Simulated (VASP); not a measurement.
# BePd (Fm-3m) in VASP: single point with r2SCAN

Aim: the single point of BePd with r2SCAN.

Everything below comes from runs of VASP 6.6.1. Logs are shortened: lines on timing, memory, paths and dates and some standing lists are left out, and cuts for length are marked.

### Step 1. The cell of the first run

The structure is cubic, space group Fm-3m (No. 225). The conventional cell has a = 4.465 Å, b = 4.465 Å, c = 4.465 Å, α = 90.00°, β = 90.00°, γ = 90.00°. Be (site symmetry m-3m) has 6 Pd at 2.23 Å within 3.0 Å. Within 3.0 Å of Pd (site symmetry m-3m) lie 6 Be at 2.23 Å.

### Step 2. Single point, r2SCAN

POSCAR

```
BePd
1.0
    2.9769061061      0.7442265265      0.7442265265
    0.7442265265      2.9769061061      0.7442265265
    0.7442265265      0.7442265265      2.9769061061
Be Pd
1 1
Direct
    0.0000000000      0.0000000000      0.0000000000
    0.5000000000      0.5000000000      0.5000000000
```

INCAR.step1

```
ALGO = Normal
EDIFF = 1E-4
ENCUT = 520
GGA = PE
ISMEAR = 0
LASPH = T
LCHARG = F
LREAL = F
LWAVE = T
NBANDS = 13
NELM = 100
PREC = Accurate
SIGMA = 0.15
```

INCAR.step2

```
ALGO = Normal
EDIFF = 1E-6
ENCUT = 520
ISIF = 2
ISMEAR = 0
ISTART = 1
LASPH = T
LCHARG = F
LMIXTAU = T
LREAL = F
LWAVE = F
METAGGA = R2SCAN
NBANDS = 13
NELM = 100
PREC = Accurate
SIGMA = 0.15
```

KPOINTS

```
k-points
0
Gamma
  18 18 18
```

Potentials or basis: VASP PAW PBE potentials, release 64 (Be, Pd).

The run is started by

```console
> cat potpaw_PBE.64/Be/POTCAR potpaw_PBE.64/Pd/POTCAR > POTCAR
> cp INCAR.step1 INCAR
> mpirun -np 1 vasp_std > vasp.out
> cp INCAR.step2 INCAR
> mpirun -np 1 vasp_std > vasp.out
```

OUTCAR:

```text
EDIFF = 1E-6
   ENCUT = 520
   ISIF = 2
   ISMEAR = 0
   ISTART = 1
   LASPH = T
   LREAL = F
   METAGGA = R2SCAN
   NELM = 100
   PREC = Accurate

 ion  position               nearest neighbor table
   1  0.000  0.000  0.000-   2 2.23   2 2.23   2 2.23   2 2.23   2 2.23   2 2.23
   2  0.500  0.500  0.500-   1 2.23   1 2.23   1 2.23   1 2.23   1 2.23   1 2.23

  LATTYP: Found a face centered cubic cell.
 ALAT       =     4.4653591591

  Lattice vectors:

 A1 = (   2.9769061061,   0.7442265265,   0.7442265265)
 A2 = (   0.7442265265,   2.9769061061,   0.7442265265)
 A3 = (   0.7442265265,   0.7442265265,   2.9769061061)

Analysis of symmetry for initial positions (statically):
=====================================================================
 Subroutine PRICEL returns:
 Original cell was already a primitive cell.

 Routine SETGRP: Setting up the symmetry group for a
 face centered cubic supercell.

 Subroutine GETGRP returns: Found 48 space group operations
 (whereof 48 operations were pure point group operations)
 out of a pool of 48 trial point group operations.

The static configuration has the point symmetry O_h .

Analysis of symmetry for dynamics (positions and initial velocities):
=====================================================================
 Subroutine PRICEL returns:
 Original cell was already a primitive cell.

 Routine SETGRP: Setting up the symmetry group for a
 face centered cubic supercell.

 Subroutine GETGRP returns: Found 48 space group operations
 (whereof 48 operations were pure point group operations)
 out of a pool of 48 trial point group operations.

The dynamic configuration has the point symmetry O_h .

 Subroutine INISYM returns: Found 48 space group operations
 (whereof 48 operations are pure point group operations),
 and found     1 'primitive' translations

----------------------------------------------------------------------------------------

                                     Primitive cell

  volume of cell :      22.2592

  direct lattice vectors                    reciprocal lattice vectors
     2.976906106  0.744226526  0.744226526     0.373243586 -0.074648717 -0.074648717
     0.744226526  2.976906106  0.744226526    -0.074648717  0.373243586 -0.074648717
     0.744226526  0.744226526  2.976906106    -0.074648717 -0.074648717  0.373243586

  length of vectors
     3.157485742  3.157485742  3.157485742     0.387886113  0.387886113  0.387886113

  position of ions in fractional coordinates (direct lattice)
     0.000000000  0.000000000  0.000000000
     0.500000000  0.500000000  0.500000000

  ion indices of the primitive-cell ions
   primitive index   ion index
                 1           1
                 2           2

----------------------------------------------------------------------------------------

 KPOINTS: k-points

Automatic generation of k-mesh.
 Grid dimensions read from file:
 generate k-points for:   18   18   18

 Generating k-lattice:

  Cartesian coordinates                     Fractional coordinates (reciprocal lattice)
     0.020735755 -0.004147151 -0.004147151     0.055555556 -0.000000000 -0.000000000
    -0.004147151  0.020735755 -0.004147151    -0.000000000  0.055555556 -0.000000000
    -0.004147151 -0.004147151  0.020735755    -0.000000000 -0.000000000  0.055555556

  Length of vectors
     0.021549229  0.021549229  0.021549229

  Shift w.r.t. Gamma in fractional coordinates (k-lattice)
     0.000000000  0.000000000  0.000000000

 Subroutine IBZKPT returns following result:
 ===========================================

 Found    195 irreducible k-points:

 Following reciprocal coordinates:
            Coordinates               Weight
  0.000000  0.000000  0.000000      1.000000
  0.055556 -0.000000 -0.000000      8.000000
  0.111111 -0.000000 -0.000000      8.000000
  0.166667 -0.000000 -0.000000      8.000000
  0.222222 -0.000000 -0.000000      8.000000
  0.277778 -0.000000 -0.000000      8.000000
[... 16 lines left out ...]
 -0.277778  0.055556  0.000000     24.000000
 -0.222222  0.055556  0.000000     24.000000
 [... further k-points ...]
   k-points           NKPTS =    195   k-points in BZ     NKDIM =    195   number of bands    NBANDS=     13
   number of dos      NEDOS =    301   number of ions     NIONS =      2
   total plane-waves  NPLWV =  13824
   dimension x,y,z NGX =    24 NGY =   24 NGZ =   24
   dimension x,y,z NGXF=    48 NGYF=   48 NGZF=   48
   ions per type =               1   1
   NGX,Y,Z   is equivalent  to a cutoff of  12.64, 12.64, 12.64 a.u.
   NGXF,Y,Z  is equivalent  to a cutoff of  25.27, 25.27, 25.27 a.u.
 SYSTEM =  unknown system
   PREC   = accura    normal or accurate (medium, high low for compatibility)
   ISTART =      1    job   : 0-new  1-cont  2-samecut
   ICHARG =      0    charge: 1-file 2-atom 10-const
   ISPIN  =      1    spin polarized calculation?
   LNONCOLLINEAR =      F non collinear calculations
   LSORBIT =      F    spin-orbit coupling
   LASPH  =      T    aspherical Exc in radial PAW
   ENCUT  =  520.0 eV  38.22 Ry    6.18 a.u.   5.87  5.87  5.87*2*pi/ulx,y,z
   NELM   =    100;   NELMIN=  2; NELMDL=  0     # of ELM steps
   EDIFF  = 0.1E-05   stopping-criterion for ELM
   LREAL  =      F    real-space projection
   EDIFFG = 0.1E-04   stopping-criterion for IOM
   NSW    =      0    number of steps for IOM
   IBRION =     -1    ionic relax: 0-MD 1-quasi-New 2-CG
   NFREE  =      0    steps in history (QN), initial steepest desc. (CG)
   ISIF   =      2    stress and relaxation
   ISYM   =      2    0-nonsym 1-usesym 2-fastsym
   POTIM  = 0.5000    time-step for ionic-motion
   TEBEG  =    0.0;   TEEND  =   0.0 temperature during run
   PSTRESS=    0.0 pullay stress
   NELECT =      12.0000    total number of electrons
   NUPDOWN=      -1.0000    fix difference up-down
   EMIN   =  10.00;   EMAX   =-10.00  energy-range for DOS
   EFERMI =   0.00;   METHOD = LEGACY
   ISMEAR =     0;   SIGMA  =   0.15  broadening in eV -4-tet -1-fermi 0-gaus
   EFERMI_NEDOS =   21; number of points for ismear=-14 and -15
   IALGO  =     38    algorithm
   IMIX   =      4    mixing-type and parameters
     AMIX     =   0.40;   BMIX     =  1.00
     AMIX_MAG =   1.60;   BMIX_MAG =  1.00
  volume/ion in A,a.u.               =      11.13        75.11
  Fermi-wavevector in a.u.,A,eV,Ry     =   1.332393  2.517857 24.154012  1.775270
  Thomas-Fermi vector in A             =   2.461331
   LORBIT       =      0    0 simple, 1 ext, 2 COOP (PROOUT), +10 PAW based schemes
   METAGGA = R2SCAN    functional components
   LHFCALC =     F    Hartree Fock is set to
   AEXX    =    0.0000 exact exchange contribution
   IVDW    =     0    specifies the selected vdW correction
   LEPSILON=     F    determine dielectric tensor
   LRPA    =     F    only Hartree local field effects (RPA)
 non-spin polarized calculation
 Gauss-broadening in eV      SIGMA  =   0.15
  energy-cutoff  :      520.00
  volume of cell :       22.26
 maximum number of plane-waves:       612
   NGX = 11   NGY = 11   NGZ = 11

 number of electron      11.9999998 magnetization

 Free energy of the ion-electron system (eV)
  ---------------------------------------------------
  ext. energy  EPLUGINS =         0.00000000
  ---------------------------------------------------
  free energy    TOTEN  =       -27.56966881 eV

  energy without entropy =      -27.56218059  energy(sigma->0) =      -27.56592470

 E-fermi :   9.8346     XC(G=0): -13.3450

 val. band max:        9.8287401205   @ k =  -0.4444   0.1667   0.0000
 cond. band min:       9.8670855817   @ k =  -0.4444   0.1111   0.0556
 fundamental gap:      0.0383454612
 Fermi energy:         9.8346189618

 k-point     1 :       0.0000    0.0000    0.0000
  band No.  band energies     occupation
      1      -0.2997      2.00000
      2       5.3646      2.00000
      3       5.3646      2.00000
      4       5.3646      2.00000
      5       5.9173      2.00000
      6       5.9173      2.00000
      7      16.5138      0.00000
      8      16.5138      0.00000
      9      16.5138      0.00000
     10      23.0287      0.00000
     11      28.7077      0.00000
     12      28.7077      0.00000
     13      28.7077      0.00000

 k-point     2 :       0.0556   -0.0000   -0.0000
  band No.  band energies     occupation
      1      -0.2245      2.00000
      2       5.3270      2.00000
      3       5.3860      2.00000
      4       5.3860      2.00000
      5       5.8814      2.00000
      6       5.8814      2.00000
      7      16.3962      0.00000
      8      16.6224      0.00000
      9      16.6224      0.00000
     10      23.0030      0.00000
     11      28.5346      0.00000
     12      28.5914      0.00000
     13      28.5914      0.00000

 k-point     3 :       0.1111   -0.0000   -0.0000
  band No.  band energies     occupation
      1      -0.0028      2.00000
      2       5.2241      2.00000
      3       5.4108      2.00000
      4       5.4108      2.00000
      5       5.8211      2.00000
      6       5.8211      2.00000
      7      16.0367      0.00000
      8      16.9331      0.00000
      9      16.9331      0.00000
     10      22.8927      0.00000
     11      28.1744      0.00000
     12      28.1744      0.00000
     13      28.2144      0.00000
[... 305 lines left out ...]
 k-point    23 :      -0.2778    0.0556    0.0000
  band No.  band energies     occupation
      1       1.5614      2.00000
      2       4.7775      2.00000
      3       4.8040      2.00000
      4       4.8745      2.00000
      5       6.2690      2.00000
      6       6.5779      2.00000
      7      13.1789      0.00000
      8      17.8879      0.00000
      9      19.5038      0.00000
     10      21.9571      0.00000
     11      24.7398      0.00000
     12      24.7420      0.00000
     13      29.4659      0.00000

 k-point    24 :      -0.2222    0.0556    0.0000
  band No.  band energies     occupation
      1       1.0445      2.00000
      2       4.8898      2.00000
      3       5.0041      2.00000
      4       5.0393      2.00000
      5       6.0104      2.00000
      6       6.3255      2.00000
      7      14.2940      0.00000
      8      17.3920      0.00000
      9      18.8280      0.00000
     10      22.2730      0.00000
     11      25.4726      0.00000
     12      26.0065      0.00000
     13      29.0444      0.00000

 [... further k-points ...]

------------------------ aborting loop because EDIFF is reached ----------------------------------------

  FORCE on cell =-STRESS in cart. coord.  units (eV):
  Direction    XX          YY          ZZ          XY          YZ          ZX
  --------------------------------------------------------------------------------------
  -------------------------------------------------------------------------------------
  Total        2.2060432      2.2060432      2.2060432     -0.0000000     -0.0000000     -0.0000000
  in kB      158.7871700    158.7871700    158.7871700     -0.0000000     -0.0000000     -0.0000000
  external PRESSURE =     158.7871700 kB  Pullay stress =       0.0000000 kB

 VOLUME and BASIS-vectors are now :
 -----------------------------------------------------------------------------
  energy-cutoff  :      520.00
  volume of cell :       22.26
      direct lattice vectors                 reciprocal lattice vectors
     2.976906106  0.744226526  0.744226526     0.373243586 -0.074648717 -0.074648717
     0.744226526  2.976906106  0.744226526    -0.074648717  0.373243586 -0.074648717
     0.744226526  0.744226526  2.976906106    -0.074648717 -0.074648717  0.373243586

 POSITION                                       TOTAL-FORCE (eV/Angst)
 -----------------------------------------------------------------------------------
      0.00000      0.00000      0.00000        -0.000000      0.000000      0.000000
      2.23268      2.23268      2.23268         0.000000     -0.000000     -0.000000
 -----------------------------------------------------------------------------------
    total drift:                                0.000000      0.000000     -0.000000

  FREE ENERGIE OF THE ION-ELECTRON SYSTEM (eV)
  ---------------------------------------------------
  free  energy   TOTEN  =       -27.5696688148 eV

  energy  without entropy=      -27.5621805930  energy(sigma->0) =      -27.56592470
```

Wall time 72 s (1 thread of Intel Xeon 6975P-C (Granite Rapids), shared host); peak memory 0.19 GiB.

Results:

| Property | Result |
| --- | --- |
| Free energy | -27.5697 eV |
| Pressure | 15.9 GPa |
| Band gap on the k mesh | zero (bands 6 and 7 overlap by 0.57 eV) |

Levels at points of the mesh, in eV from the Fermi level:
| k point | band 2 | band 3 | band 4 | band 5 | band 6 | band 7 | band 8 | band 9 | band 10 | band 11 |
| --- | --- | --- | --- | --- | --- | --- | --- | --- | --- | --- |
| (0.00, 0.00, 0.00) | -4.47 | -4.47 | -4.47 | -3.92 | -3.92 | 6.68 | 6.68 | 6.68 | 13.19 | 18.87 |
| (0.50, 0.00, 0.00) | -5.47 | -5.47 | -3.92 | -2.87 | -2.87 | 0.06 | 10.69 | 10.69 | 11.41 | 12.45 |
| (0.50, 0.50, 0.00) | -5.91 | -3.25 | -3.19 | -2.48 | -2.48 | 2.51 | 2.51 | 3.23 | 12.53 | 12.93 |

Caveat: the cell stands under pressure; the PAW data sets were made with another functional, which shifts forces and pressure a little.

The gap in the log of VASP goes by the Fermi energy; the results here count the filled bands.